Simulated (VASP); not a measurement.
# Ca3P2 (P4/mmm) in VASP: further runs, part 2 of 2

VASP 6.6.1.

**5. Single point, PBEsol (strain +0.0350 x Voigt [1, 0, 0, 0, 0, 0])**

INCAR reads:

```
  ALGO = Normal
  EDIFF = 1E-6
  ENCUT = 520
  GGA = PS
  ISIF = 2
  ISMEAR = 0
  LASPH = T
  LCHARG = F
  LREAL = F
  LWAVE = F
  NBANDS = 28
  NELM = 60
  PREC = Accurate
  SIGMA = 0.03
```

KPOINTS reads:

```
k-points
0
Gamma
  6 6 6
```

POSCAR reads:

```
Ca3P2
1.0
    5.4958500000      0.0000000000      0.0000000000
    0.0000000000      5.3100000000      0.0000000000
    0.0000000000      0.0000000000      5.3100000000
Ca P
3 2
Direct
    0.0000000000      0.5000000000      0.5000000000
    0.5000000000      0.0000000000      0.5000000000
    0.5000000000      0.5000000000      0.0000000000
    0.0000000000      0.0000000000      0.0000000000
    0.5000000000      0.5000000000      0.5000000000
```

Command:

```bash
$ cat potpaw_PBE.64/Ca_sv/POTCAR potpaw_PBE.64/P/POTCAR > POTCAR
$ mpirun -np 1 vasp_std > vasp.out
```

Wall time 3.8 min (1 thread of Oxide Virtual Turin-like, shared host); peak memory 0.28 GiB.

The run converged. Its results:

```
Free energy            : -21.4632 eV
Pressure               : -2.5 GPa
Band gap on the k mesh : 0.16 eV
```

Stress tensor (GPa, compression positive):
```
-4.50  0.00  0.00
 0.00 -1.48  0.00
 0.00  0.00 -1.48
```

Levels at points of the mesh, in eV from the valence-band top:
```tsv
k point	band 18	band 19	band 20	band 21	band 22	band 23
(0.00, 0.00, 0.00)	-0.07	0.00	0.00	0.16	0.86	1.01
(0.50, 0.00, 0.00)	-1.60	-0.70	-0.70	1.31	1.59	1.82
(0.00, 0.50, 0.00)	-1.64	-0.81	-0.70	1.38	1.43	1.83
(0.50, 0.50, 0.00)	-1.03	-1.03	-0.66	1.86	1.92	1.94
(0.00, 0.50, 0.50)	-1.06	-1.06	-0.75	1.82	1.83	1.83
(0.50, 0.50, 0.50)	-1.27	-1.27	-1.26	2.10	2.10	2.31
```

Caveat: the cell differs from its parent crystal (strain +0.0350 x Voigt [1, 0, 0, 0, 0, 0]); semilocal functionals underestimate gaps, and a narrow one can read as zero; the PAW data sets were made with another functional, which shifts forces and pressure a little.

**6. Single point, PBEsol (strain +0.0400 x Voigt [1, 0, 0, 0, 0, 0])**

INCAR reads:

```
  PREC = Accurate
  ENCUT = 520
  EDIFF = 1E-6
  ISMEAR = 0
  SIGMA = 0.03
  LREAL = F
  LASPH = T
  NELM = 80
  ALGO = Normal
  ISIF = 2
  LWAVE = F
  LCHARG = F
  GGA = PS
  NBANDS = 28
```

KPOINTS reads:

```
Automatic mesh
0
Gamma
  6 6 6
```

Edit POSCAR of step 5 so:

```diff
@@ -2,3 +2,3 @@
 1.0
-    5.4958500000      0.0000000000      0.0000000000
+    5.5224000000      0.0000000000      0.0000000000
     0.0000000000      5.3100000000      0.0000000000
```

Potentials or basis: VASP PAW PBE potentials, release 64 (Ca_sv, P).

Command:

```bash
$ cat potpaw_PBE.64/Ca_sv/POTCAR potpaw_PBE.64/P/POTCAR > POTCAR
$ mpirun -np 1 vasp_std > vasp.out
```

OUTCAR:

```text
PREC = Accurate
   ENCUT = 520
   EDIFF = 1E-6
   ISMEAR = 0
   LREAL = F
   LASPH = T
   NELM = 80
   ISIF = 2
   GGA = PS

 ion  position               nearest neighbor table
   1  0.000  0.500  0.500-   5 2.76   5 2.76
   2  0.500  0.000  0.500-   5 2.65   5 2.65
   3  0.500  0.500  0.000-   5 2.65   5 2.65
   4  0.000  0.000  0.000-
   5  0.500  0.500  0.500-   2 2.65   3 2.65   3 2.65   2 2.65   1 2.76   1 2.76

  LATTYP: Found a simple tetragonal cell.
 ALAT       =     5.3100000000
 C/A-ratio  =     1.0400000000

  Lattice vectors:

 A1 = (   0.0000000000,   5.3100000000,   0.0000000000)
 A2 = (   0.0000000000,   0.0000000000,   5.3100000000)
 A3 = (   5.5224000000,   0.0000000000,   0.0000000000)

Analysis of symmetry for initial positions (statically):
=====================================================================
 Subroutine PRICEL returns:
 Original cell was already a primitive cell.

 Routine SETGRP: Setting up the symmetry group for a
 simple tetragonal supercell.

 Subroutine GETGRP returns: Found 16 space group operations
 (whereof 16 operations were pure point group operations)
 out of a pool of 16 trial point group operations.

The static configuration has the point symmetry D_4h.

Analysis of symmetry for dynamics (positions and initial velocities):
=====================================================================
 Subroutine PRICEL returns:
 Original cell was already a primitive cell.

 Routine SETGRP: Setting up the symmetry group for a
 simple tetragonal supercell.

 Subroutine GETGRP returns: Found 16 space group operations
 (whereof 16 operations were pure point group operations)
 out of a pool of 16 trial point group operations.

The dynamic configuration has the point symmetry D_4h.

 Subroutine INISYM returns: Found 16 space group operations
 (whereof 16 operations are pure point group operations),
 and found     1 'primitive' translations

[... 121 lines left out ...]
  volume/ion in A,a.u.               =      31.14       210.16
  Fermi-wavevector in a.u.,A,eV,Ry     =   1.040693  1.966624 14.735673  1.083041
  Thomas-Fermi vector in A             =   2.175280
   LORBIT       =      0    0 simple, 1 ext, 2 COOP (PROOUT), +10 PAW based schemes
   GGA     = PS    functional components
   LHFCALC =     F    Hartree Fock is set to
   AEXX    =    0.0000 exact exchange contribution
   IVDW    =     0    specifies the selected vdW correction
   LEPSILON=     F    determine dielectric tensor
   LRPA    =     F    only Hartree local field effects (RPA)
 non-spin polarized calculation
 Gauss-broadening in eV      SIGMA  =   0.03
  energy-cutoff  :      520.00
  volume of cell :      155.71
 maximum number of plane-waves:      4220
 NGX is ok and might be reduce to    42
   NGX = 21   NGY = 19   NGZ = 19

 number of electron      39.9999985 magnetization

 Free energy of the ion-electron system (eV)
  ---------------------------------------------------
  ext. energy  EPLUGINS =         0.00000000
  ---------------------------------------------------
  free energy    TOTEN  =       -21.44153065 eV

  energy without entropy =      -21.44152985  energy(sigma->0) =      -21.44153025

 E-fermi :   2.4680     XC(G=0):  -8.3858

 val. band max:        2.3948608127   @ k =   0.0000   0.0000   0.0000
 cond. band min:       2.5371438671   @ k =   0.0000   0.0000   0.0000
 fundamental gap:      0.1422830544
 Fermi energy:         2.4680368457

 k-point     1 :       0.0000    0.0000    0.0000
  band No.  band energies     occupation
      1     -38.7450      2.00000
      2     -38.5870      2.00000
      3     -38.5694      2.00000
      4     -19.8698      2.00000
      5     -19.8698      2.00000
      6     -19.8370      2.00000
[... 733 lines left out ...]
     27       5.6814      0.00000
     28       5.8242      0.00000

 [... further k-points ...]

------------------------ aborting loop because EDIFF is reached ----------------------------------------

  FORCE on cell =-STRESS in cart. coord.  units (eV):
  Direction    XX          YY          ZZ          XY          YZ          ZX
  --------------------------------------------------------------------------------------
  -------------------------------------------------------------------------------------
  Total       -4.7201578     -1.4467924     -1.4467924      0.0000000      0.0000000      0.0000000
  in kB      -48.5679977    -14.8867497    -14.8867497      0.0000000      0.0000000      0.0000000
  external PRESSURE =     -26.1138323 kB  Pullay stress =       0.0000000 kB

 VOLUME and BASIS-vectors are now :
 -----------------------------------------------------------------------------
  energy-cutoff  :      520.00
  volume of cell :      155.71
      direct lattice vectors                 reciprocal lattice vectors
     5.522400000  0.000000000  0.000000000     0.181080690  0.000000000  0.000000000
     0.000000000  5.310000000  0.000000000     0.000000000  0.188323917  0.000000000
     0.000000000  0.000000000  5.310000000     0.000000000  0.000000000  0.188323917

 POSITION                                       TOTAL-FORCE (eV/Angst)
 -----------------------------------------------------------------------------------
      0.00000      2.65500      2.65500         0.000000      0.000000      0.000000
      2.76120      0.00000      2.65500         0.000000      0.000000      0.000000
      2.76120      2.65500      0.00000         0.000000      0.000000      0.000000
      0.00000      0.00000      0.00000         0.000000      0.000000      0.000000
      2.76120      2.65500      2.65500         0.000000      0.000000      0.000000
 -----------------------------------------------------------------------------------
    total drift:                                0.000000     -0.000000      0.000000

  FREE ENERGIE OF THE ION-ELECTRON SYSTEM (eV)
  ---------------------------------------------------
  free  energy   TOTEN  =       -21.4415306499 eV

  energy  without entropy=      -21.4415298528  energy(sigma->0) =      -21.44153025
```

OSZICAR:

```text
N       E                     dE             d eps       ncg     rms          rms(c)
DAV:   1     0.339810838114E+03    0.33981E+03   -0.19002E+04  2248   0.128E+03
DAV:   2     0.703666425852E-01   -0.33974E+03   -0.33393E+03  2536   0.365E+02
DAV:   3    -0.212165994395E+02   -0.21287E+02   -0.21164E+02  3588   0.716E+01
DAV:   4    -0.229154613973E+02   -0.16989E+01   -0.16933E+01  3840   0.177E+01
DAV:   5    -0.229715741385E+02   -0.56113E-01   -0.56099E-01  3324   0.294E+00    0.784E+00
DAV:   6    -0.215998012082E+02    0.13718E+01   -0.33874E+00  2532   0.561E+00    0.464E+00
DAV:   7    -0.214390159543E+02    0.16079E+00   -0.12258E+00  2984   0.398E+00    0.194E+00
DAV:   8    -0.214402517710E+02   -0.12358E-02   -0.24013E-01  3376   0.186E+00    0.406E-01
DAV:   9    -0.214408025886E+02   -0.55082E-03   -0.11191E-02  3144   0.528E-01    0.187E-01
DAV:  10    -0.214414404834E+02   -0.63789E-03   -0.17922E-03  3616   0.179E-01    0.929E-02
DAV:  11    -0.214415358745E+02   -0.95391E-04   -0.20684E-04  2984   0.830E-02    0.179E-02
DAV:  12    -0.214415302025E+02    0.56719E-05   -0.38067E-05  3016   0.380E-02    0.705E-03
DAV:  13    -0.214415306499E+02   -0.44739E-06   -0.39878E-06  3432   0.839E-03
   1 F= -.21441531E+02 E0= -.21441530E+02  d E =-.797143E-06
```

Run time: 3.7 min. Hardware: 1 thread of Oxide Virtual Turin-like, shared host; peak memory 0.28 GiB.

Results:

| Quantity | Value |
| --- | --- |
| Free energy | -21.4415 eV |
| Pressure | -2.6 GPa |
| Band gap on the k mesh | 0.14 eV |

Stress tensor (GPa, compression positive):
```
-4.86  0.00  0.00
 0.00 -1.49  0.00
 0.00  0.00 -1.49
```

Levels at points of the mesh, in eV from the valence-band top:
| k point | band 18 | band 19 | band 20 | band 21 | band 22 | band 23 |
| --- | --- | --- | --- | --- | --- | --- |
| (0.00, 0.00, 0.00) | -0.08 | 0.00 | 0.00 | 0.14 | 0.85 | 1.02 |
| (0.50, 0.00, 0.00) | -1.59 | -0.69 | -0.69 | 1.30 | 1.59 | 1.82 |
| (0.00, 0.50, 0.00) | -1.64 | -0.82 | -0.69 | 1.39 | 1.40 | 1.83 |
| (0.50, 0.50, 0.00) | -1.03 | -1.03 | -0.65 | 1.85 | 1.92 | 1.93 |
| (0.00, 0.50, 0.50) | -1.05 | -1.05 | -0.75 | 1.80 | 1.82 | 1.82 |
| (0.50, 0.50, 0.50) | -1.27 | -1.27 | -1.25 | 2.08 | 2.08 | 2.32 |

Caveat: the cell differs from its parent crystal (strain +0.0400 x Voigt [1, 0, 0, 0, 0, 0]); semilocal functionals underestimate gaps, and a narrow one can read as zero; the PAW data sets were made with another functional, which shifts forces and pressure a little.

**7. Summary**

| cell | gap on the mesh (eV) | pressure (GPa) |
| --- | --- | --- |
| a = 5.151, b = 5.310, c = 5.310 Å, 5 atoms | 0.28 | -0.1 |
| a = 5.257, b = 5.310, c = 5.310 Å, 5 atoms | 0.29 | -1.0 |
| a = 5.363, b = 5.310, c = 5.310 Å, 5 atoms | 0.25 | -1.7 |
| a = 5.496, b = 5.310, c = 5.310 Å, 5 atoms | 0.16 | -2.5 |
| a = 5.522, b = 5.310, c = 5.310 Å, 5 atoms | 0.14 | -2.6 |

Alike in all rows: task single point; level PBEsol; potentials or basis VASP PAW PBE potentials, release 64 (Ca_sv, P); no spin polarisation; k mesh 6 × 6 × 6; cutoff (eV) 520; smearing gaussian 0.03 eV.

Caveats: semilocal functionals underestimate gaps, and a narrow one can read as zero; the PAW data sets were made with another functional, which shifts forces and pressure a little.

Absolute energies hang on the potentials; compare differences alone.
